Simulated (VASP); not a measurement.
A run of VASP 6.6.1:

The input INCAR:

```
PREC = Accurate
ENCUT = 600
EDIFF = 1E-7
ISMEAR = 0
SIGMA = 0.1
LREAL = F
LASPH = T
NELM = 100
ALGO = Normal
ISIF = 3
LWAVE = F
LCHARG = F
GGA = PE
IBRION = 2
NSW = 80
EDIFFG = -0.05
```

Contents of KPOINTS:

```
Automatic mesh
0
Gamma
  8 8 8
```

POSCAR

```
Pd2Ru
1.0
   -1.5992473164      1.5992473164      4.2769031102
    1.5992473164     -1.5992473164      4.2769031102
    1.5992473164      1.5992473164     -4.2769031102
Ru Pd
1 2
Direct
    0.0000000000      0.0000000000      0.0000000000
    0.6568138506      0.6568138506      0.0000000000
    0.3431861494      0.3431861494      0.0000000000
```

Potentials or basis: VASP PAW PBE potentials, release 64 (Ru_pv, Pd).

The run is started by

```bash
$ cat potpaw_PBE.64/Ru_pv/POTCAR potpaw_PBE.64/Pd/POTCAR > POTCAR
$ mpirun -np 1 vasp_std > vasp.out
```

Hardware: 1 thread of Intel(R) Xeon(R) 6975P-C (Granite Rapids), on a shared host.

Question: Estimate the wall time of this run.

Answer: It took 4.8 min on 1 thread of Intel(R) Xeon(R) 6975P-C (Granite Rapids), with other jobs on the host, peak memory 0.29 GiB. Counts: scf iterations 81, k points 59, ion steps 8.
